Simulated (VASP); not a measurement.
## Interstitial O in GePt

Aim: the formation energy and local structure of interstitial O in GePt. The start is a cell from a database of measured crystal structures.

Method: PBEsol; plane waves and PAW (Pt, Ge), in the first sound run; inputs show where later runs differ, in VASP 6.6.1.

Report form: the programs' logs are mostly left out.

### Step 1. The host crystal

It takes space group Pnma (No. 62, orthorhombic). The conventional cell has a = 5.719 Å, b = 3.697 Å, c = 6.084 Å, α = 90.00°, β = 90.00°, γ = 90.00°. Nearest to Pt lie 6 Ge at 2.48 to 2.65 Å. Nearest to Ge lie 6 Pt at 2.48 to 2.65 Å. Farther neighbours are not listed.

As a file:

```
Pt Ge
1.0
     5.71900    0.00000    0.00000
     0.00000    3.69700    0.00000
     0.00000    0.00000    6.08400
Pt Ge
4 4
Direct
  0.00050 0.75000 0.80920
  0.49950 0.25000 0.30920
  0.50050 0.75000 0.69080
  0.99950 0.25000 0.19080
  0.81500 0.75000 0.41000
  0.68500 0.25000 0.91000
  0.31500 0.75000 0.09000
  0.18500 0.25000 0.59000
```

### Step 2. The host at zero pressure

Cell and atoms are relaxed first, so that later runs start from this functional's own cell.

File INCAR:

```
SYSTEM = GePt
PREC = Accurate
ENCUT = 400
EDIFF = 1E-06
NELM = 120
ISMEAR = 0
SIGMA = 0.05
LREAL = .FALSE.
ALGO = Normal
GGA = PS
NBANDS = 36
LASPH = .TRUE.
LORBIT = 11
LWAVE = .FALSE.
LCHARG = .FALSE.
KPAR = 4
IBRION = 2
NSW = 40
ISIF = 3
EDIFFG = -0.02
POTIM = 0.4
```

File POSCAR:

```
GePt
1.0
    5.7190000000      0.0000000000      0.0000000000
    0.0000000000      3.6970000000      0.0000000000
    0.0000000000      0.0000000000      6.0840000000
Pt Ge
4 4
Direct
    0.0005000000      0.7500000000      0.8092000000
    0.4995000000      0.2500000000      0.3092000000
    0.5005000000      0.7500000000      0.6908000000
    0.9995000000      0.2500000000      0.1908000000
    0.8150000000      0.7500000000      0.4100000000
    0.6850000000      0.2500000000      0.9100000000
    0.3150000000      0.7500000000      0.0900000000
    0.1850000000      0.2500000000      0.5900000000
```

File KPOINTS:

```
Automatic mesh
0
Gamma
4 5 3
0 0 0
```

The projector-augmented-wave data sets are Pt and Ge (PBE family, release 64).

Run with:

```bash
$ mpirun -np 4 vasp_std
```

Run time: 32 s. Hardware: 4 MPI ranks of Intel Xeon 6975P-C (Granite Rapids), shared host; peak memory 0.86 GiB.

The k-mesh is coarse for a metal. The PAW data sets were made with PBE, which is usual practice but a small mismatch for other functionals. The data set Ge keeps the semicore shell frozen, which is cheaper and a little less accurate. The run keeps the 8 symmetry operations of its start, so it cannot find a distortion of lower symmetry.

Step by step:

| step | energy less that of the first step (eV) | largest force (eV/Å) | pressure (GPa) | volume (Å³) |
| --- | --- | --- | --- | --- |
| 1 | 0.0000 | 0.0824 | 1.92 | 128.63 |
| 2 | 0.0017 | 0.0702 | -2.13 | 131.52 |
| 3 | -0.0084 | 0.0683 | -0.06 | 130.00 |
| 4 | -0.0093 | 0.0487 | -0.04 | 129.99 |
| 5 | -0.0102 | 0.0179 | 0.00 | 129.99 |
| 6 | -0.0103 | 0.0156 | 0.03 | 129.99 |
| 7 | -0.0107 | 0.0124 | -0.03 | 130.04 |

```csv
"conventional cell, symmetrised",before,after,change
a (Å),5.719,5.723,+0.1 %
b (Å),3.697,3.709,+0.3 %
c (Å),6.084,6.126,+0.7 %
volume (Å³/atom),16.08,16.26,+1.1 %
```

The atoms that moved most (Å, as changes of fractional coordinates times the final cell):

```csv
atom,dx,dy,dz,length
Ge8,0.000,0.000,-0.011,0.011
Ge5,0.000,0.000,0.011,0.011
Ge6,0.000,0.000,0.011,0.011
Ge7,0.000,0.000,-0.011,0.011
Pt1,0.000,0.000,-0.006,0.006
Pt2,0.000,0.000,-0.006,0.006
Pt3,0.000,0.000,0.006,0.006
Pt4,0.000,0.000,0.006,0.006
```

The relaxed structure:

```xyz
8
Lattice="5.7228 0.0000 0.0000 0.0000 3.7093 0.0000 0.0000 0.0000 6.1262" Properties=species:S:1:pos:R:3 pbc="T T T"
Pt    0.0032    2.7819    4.9515
Pt    2.8582    0.9273    1.8884
Pt    2.8646    2.7819    4.2377
Pt    5.7196    0.9273    1.1747
Ge    4.6637    2.7819    2.5230
Ge    3.9205    0.9273    5.5861
Ge    1.8023    2.7819    0.5401
Ge    1.0591    0.9273    3.6032
```

This step gave:

```
electronic cycles       : 49
electrons               : 56
free energy (TOTEN)     : -51.5319 eV
energy at zero smearing : -51.5293 eV
Fermi energy            : 8.665 eV
metallic                : yes
```

The run ended after 7 ionic steps, 0.011 eV below its first step, once forces and stress met EDIFFG = -0.02.

### Step 3. The supercell without the defect

System of this step: GePt. Symmetry: Pnma, No. 62, orthorhombic system. Conventional cell: a = 5.723 Å, b = 3.709 Å, c = 6.126 Å, α = 90.00°, β = 90.00°, γ = 90.00°. Nearest to Pt lie 6 Ge at 2.49 to 2.66 Å. Nearest to Ge lie 6 Pt at 2.49 to 2.66 Å. Farther neighbours are not listed.

The same cell, mesh and cutoff without the defect give the energy to subtract and, in a gapped host, the band edges to count from, so that most errors cancel.

File INCAR:

```
SYSTEM = GePt
PREC = Normal
ENCUT = 400
EDIFF = 1E-05
NELM = 120
ISMEAR = 1
SIGMA = 0.2
LREAL = Auto
ALGO = Fast
GGA = PS
NBANDS = 136
LASPH = .TRUE.
LORBIT = 11
LWAVE = .FALSE.
LCHARG = .FALSE.
KPAR = 4
```

File POSCAR:

```
GePt
1.0
   -5.7228035426      3.7092622332      6.1261694956
    5.7228035426     -3.7092622332      6.1261694956
    5.7228035426      3.7092622332     -6.1261694956
Pt Ge
16 16
Direct
    0.7791277847      0.4044050963      0.3752773117
    0.2791277847      0.9044050963      0.3752773117
    0.2791277846      0.4044050963      0.8752773116
    0.7791277846      0.9044050963      0.8752773116
    0.2791277847      0.4038504730      0.3747226884
    0.7791277847      0.9038504730      0.3747226884
    0.7791277847      0.4038504730      0.8747226884
    0.2791277847      0.9038504730      0.8747226884
    0.7208722153      0.5961495270      0.6252773117
    0.2208722154      0.0961495270      0.6252773116
    0.2208722154      0.5961495270      0.1252773117
    0.7208722154      0.0961495270      0.1252773117
    0.2208722154      0.5955949037      0.6247226884
    0.7208722153      0.0955949037      0.6247226884
    0.7208722153      0.5955949037      0.1247226884
    0.2208722154      0.0955949037      0.1247226884
    0.5809206811      0.6133881180      0.7824674370
    0.0809206811      0.1133881180      0.7824674370
    0.0809206810      0.6133881180      0.2824674370
    0.5809206811      0.1133881180      0.2824674370
    0.5809206811      0.7984532441      0.4675325631
    0.0809206811      0.2984532441      0.4675325631
    0.0809206811      0.7984532441      0.9675325631
    0.5809206811      0.2984532441      0.9675325631
    0.4190793190      0.2015467559      0.5324674370
    0.9190793190      0.7015467559      0.5324674370
    0.9190793190      0.2015467559      0.0324674370
    0.4190793190      0.7015467559      0.0324674370
    0.4190793190      0.3866118820      0.2175325631
    0.9190793190      0.8866118820      0.2175325631
    0.9190793190      0.3866118820      0.7175325630
    0.4190793190      0.8866118820      0.7175325631
```

File KPOINTS:

```
Automatic mesh
0
Gamma
4 4 4
0 0 0
```

Run with:

```bash
$ mpirun -np 4 vasp_std
```

Wall time 2.1 min (4 MPI ranks); peak memory 2.7 GiB.

Numbers from this step:

```yaml
electronic_cycles: 15
electrons: 224
free_energy_toten: -206.2133 eV
energy_at_zero_smearing: -206.2153 eV
fermi_energy: 8.648 eV
```

Force (size) by element, in eV/Å:

```
element  atoms    mean  spread (r.m.s.)   least  largest
     Pt     16  0.0715           0.0000  0.0715   0.0715
     Ge     16  0.0302           0.0000  0.0302   0.0302
```

The atoms with the largest values:

```
atom        x, y, z (Å)             force (eV/Å)
 Pt1   0.00, 2.78, 4.95  -0.0142, 0.0000, 0.0700
 Pt2  5.73, -0.93, 4.95  -0.0142, 0.0000, 0.0700
 Pt3  5.73, 2.78, -1.17  -0.0142, 0.0000, 0.0700
 Pt4   5.73, 2.78, 4.95  -0.0142, 0.0000, 0.0700
 Pt5   2.86, 0.93, 1.89   0.0142, 0.0000, 0.0700
 Pt6   2.86, 0.93, 8.01   0.0142, 0.0000, 0.0700
 Pt7   2.86, 4.64, 1.89   0.0142, 0.0000, 0.0700
 Pt8   8.58, 0.93, 1.89   0.0142, 0.0000, 0.0700
```

The host is treated as a metal, as its relaxation found a gap under 0.3 eV or none, and only the neutral defect is run.

### Step 4. Relaxing the atoms

This step: PBEsol, spin-polarised, with small moments to start from; plane waves and PAW (O) (VASP 6.6.1).

System of this step: O2. The cell holds 2 atoms: 2 O. Cell: a = 11.000 Å, b = 11.500 Å, c = 14.000 Å, α = 90.0°, β = 90.0°, γ = 90.0°. Vacuum lies along a, b and c.

The reference for O is the O2 molecule, relaxed in a box at the cutoff of the large cell.

File INCAR:

```
SYSTEM = O
PREC = Normal
ENCUT = 400
EDIFF = 1E-05
NELM = 120
ISMEAR = 0
SIGMA = 0.01
LREAL = Auto
ALGO = Fast
GGA = PS
NBANDS = 15
ISPIN = 2
MAGMOM = 1 1
LORBIT = 11
LWAVE = .FALSE.
LCHARG = .FALSE.
NCORE = 4
LASPH = .TRUE.
IBRION = 2
NSW = 20
ISIF = 2
EDIFFG = -0.03
POTIM = 0.4
MAXMIX = 40
ISYM = 0
```

File POSCAR:

```
O
1.0
   11.0000000000      0.0000000000      0.0000000000
    0.0000000000     11.5000000000      0.0000000000
    0.0000000000      0.0000000000     14.0000000000
O
2
Direct
    0.5000000000      0.5000000000      0.4567857100
    0.5000000000      0.5000000000      0.5432142900
```

File KPOINTS:

```
Automatic mesh
0
Gamma
1 1 1
0 0 0
```

Potentials, in the order of the species: O (PBE family, release 64).

Run with:

```bash
$ mpirun -np 4 vasp_gam
```

The job ended after 21 s (4 MPI ranks; peak memory 1.1 GiB).

The steps of the relaxation:

```
step  energy less that of the first step (eV)  largest force (eV/Å)
   1                                   0.0000                1.4890
   2                                   0.2661                5.1704
   3                                  -0.0134                0.0339
   4                                  -0.0134                0.0047
```

The relaxed structure:

```xyz
2
Lattice="11.0000 0.0000 0.0000 0.0000 11.5000 0.0000 0.0000 0.0000 14.0000" Properties=species:S:1:pos:R:3
O     5.5000    5.7500    6.3857
O     5.5000    5.7500    7.6143
```

This step gave:

- electronic cycles: 49
- electrons: 12
- free energy (TOTEN): -10.28 eV
- moment of the cell, from the last line of the log: 2 μB
- gap between the highest filled and lowest empty level: 2.251 eV

Spin moment in the PAW sphere by atom:

```csv
atom,spin moment in the PAW sphere (μB)
O1,0.814
O2,0.814
```

The run ended after 4 ionic steps, 0.013 eV below its first step, once the forces on the free atoms met EDIFFG = -0.03.

Energy at zero smearing: -10.27535 eV.

### Step 5. Reference Ge

This step: PBEsol; plane waves and PAW (Ge) (VASP 6.6.1).

System of this step: Ge. It takes space group Fd-3m (No. 227, cubic). Conventional cell: a = 5.660 Å, b = 5.660 Å, c = 5.660 Å, α = 90.00°, β = 90.00°, γ = 90.00°. Nearest to Ge lie 4 Ge at 2.45 Å.

Ge is not exchanged here; its energy serves the host's formation enthalpy.

File INCAR:

```
SYSTEM = Ge
PREC = Normal
ENCUT = 400
EDIFF = 1E-05
NELM = 120
ISMEAR = 0
SIGMA = 0.1
LREAL = Auto
ALGO = Fast
GGA = PS
NBANDS = 10
LORBIT = 11
LWAVE = .FALSE.
LCHARG = .FALSE.
KPAR = 4
LASPH = .TRUE.
IBRION = 2
NSW = 25
ISIF = 3
EDIFFG = -0.02
POTIM = 0.4
```

File POSCAR:

```
Ge
1.0
    0.0000000000      2.8300000000      2.8300000000
    2.8300000000      0.0000000000      2.8300000000
    2.8300000000      2.8300000000      0.0000000000
Ge
2
Direct
    0.0000000000      0.0000000000      0.0000000000
    0.2500000000      0.2500000000      0.2500000000
```

File KPOINTS:

```
Automatic mesh
0
Gamma
8 8 8
0 0 0
```

Potentials, in the order of the species: Ge (PBE family, release 64).

Run with:

```bash
$ mpirun -np 4 vasp_std
```

Elapsed: 3.2 s, on 4 MPI ranks; peak memory 0.49 GiB; 11 s of CPU time.

The run keeps the 48 symmetry operations of its start, so it cannot find a distortion of lower symmetry.

Relaxation path:

```csv
step,energy less that of the first step (eV),largest force (eV/Å),pressure (GPa),volume (Å³)
1,0.0000,0.0000,1.63,45.33
2,-0.0046,0.0000,-0.36,46.55
3,-0.0049,0.0000,0.00,46.31
```

```csv
"conventional cell, symmetrised",before,after,change
a (Å),5.660,5.701,+0.7 %
b (Å),5.660,5.701,+0.7 %
c (Å),5.660,5.701,+0.7 %
volume (Å³/atom),22.67,23.16,+2.2 %
```

The relaxed structure:

```
Ge
1.0
     0.00000    2.85029    2.85029
     2.85029    0.00000    2.85029
     2.85029    2.85029    0.00000
Ge
2
Cartesian
  0.0000 0.0000 0.0000
  1.4251 1.4251 1.4251
```

Numbers from this step:

* electronic cycles: 19
* electrons: 8
* free energy (TOTEN): -9.786 eV
* energy at zero smearing: -9.785 eV
* Fermi energy: 3.443 eV

The run ended after 3 ionic steps, 0.005 eV below its first step, once forces and stress met EDIFFG = -0.02.

Energy at zero smearing: -9.78525 eV.

### Step 6. Reference Pt

This step: PBEsol; plane waves and PAW (Pt) (VASP 6.6.1).

System of this step: Pt. It takes space group Fm-3m (No. 225, cubic). The conventional cell has a = 3.920 Å, b = 3.920 Å, c = 3.920 Å, α = 90.00°, β = 90.00°, γ = 90.00°. Nearest to Pt lie 12 Pt at 2.77 Å.

Pt is not exchanged here; its energy serves the host's formation enthalpy.

File INCAR:

```
SYSTEM = Pt
PREC = Normal
ENCUT = 400
EDIFF = 1E-05
NELM = 120
ISMEAR = 1
SIGMA = 0.1
LREAL = Auto
ALGO = Fast
GGA = PS
NBANDS = 11
LASPH = .TRUE.
LORBIT = 11
LWAVE = .FALSE.
LCHARG = .FALSE.
KPAR = 4
IBRION = 2
NSW = 25
ISIF = 3
EDIFFG = -0.02
POTIM = 0.4
```

File POSCAR:

```
Pt
1.0
    0.0000000000      1.9600000000      1.9600000000
    1.9600000000      0.0000000000      1.9600000000
    1.9600000000      1.9600000000      0.0000000000
Pt
1
Direct
    0.0000000000      0.0000000000      0.0000000000
```

File KPOINTS:

```
Automatic mesh
0
Gamma
12 12 12
0 0 0
```

PAW data sets: Pt (PBE family, release 64).

Run with:

```bash
$ mpirun -np 4 vasp_std
```

Wall time 10 s (4 MPI ranks); peak memory 0.44 GiB.

Little changed from the start: no atom moved by 0.005 Å and no cell edge by 0.1 %.

The run used up its steps with a largest force of 0.00 eV/Å at its last finished step, so it is continued.

### Step 7. Going on with the relaxation

Edit INCAR of step 6 so:

```diff
@@ -16,3 +16,3 @@
 KPAR = 4
-IBRION = 2
+IBRION = 1
 NSW = 25
@@ -20,2 +20,2 @@
 EDIFFG = -0.02
-POTIM = 0.4
+POTIM = 0.3
```

File POSCAR:

```
Pt
1.0
    0.0000000000      1.9582741678      1.9582741678
    1.9582741678      0.0000000000      1.9582741678
    1.9582741678      1.9582741678      0.0000000000
Pt
1
Direct
    0.0000000000      0.0000000000      0.0000000000
```

KPOINTS is that of step 6.

Run with:

```bash
$ mpirun -np 4 vasp_std
```

Run time: 1.6 s. Hardware: 4 MPI ranks; peak memory 0.41 GiB; 4.3 s of CPU time.

Little changed from the start: no atom moved by 0.005 Å and no cell edge by 0.1 %.

This step gave:

```
electronic cycles       : 11
electrons               : 10
free energy (TOTEN)     : -6.966 eV
energy at zero smearing : -6.965 eV
Fermi energy            : 11.20 eV
```

The start already met the threshold, so nothing moved.

Energy at zero smearing: -6.96479 eV.

(Part 1 of 2 ends here.)

[Lines on the potential files, build, host, timing and source positions are cut from VASP's logs without a mark.]

[Logs are printed without paths, hosts, clocks, repeated set-up lines and the standing remarks that a program may print on its own settings, such as how far it seeks lower states.]

[Hosts, paths, dates, database ids (printed as entryN), source tags and the programs' standing remarks are cut or masked in the printed files.]

[Runs that stopped without an error message from VASP are left out.]

[In band tables of VASP the shares of atoms and orbitals are scaled to a sum of 1 inside the atoms' spheres.]
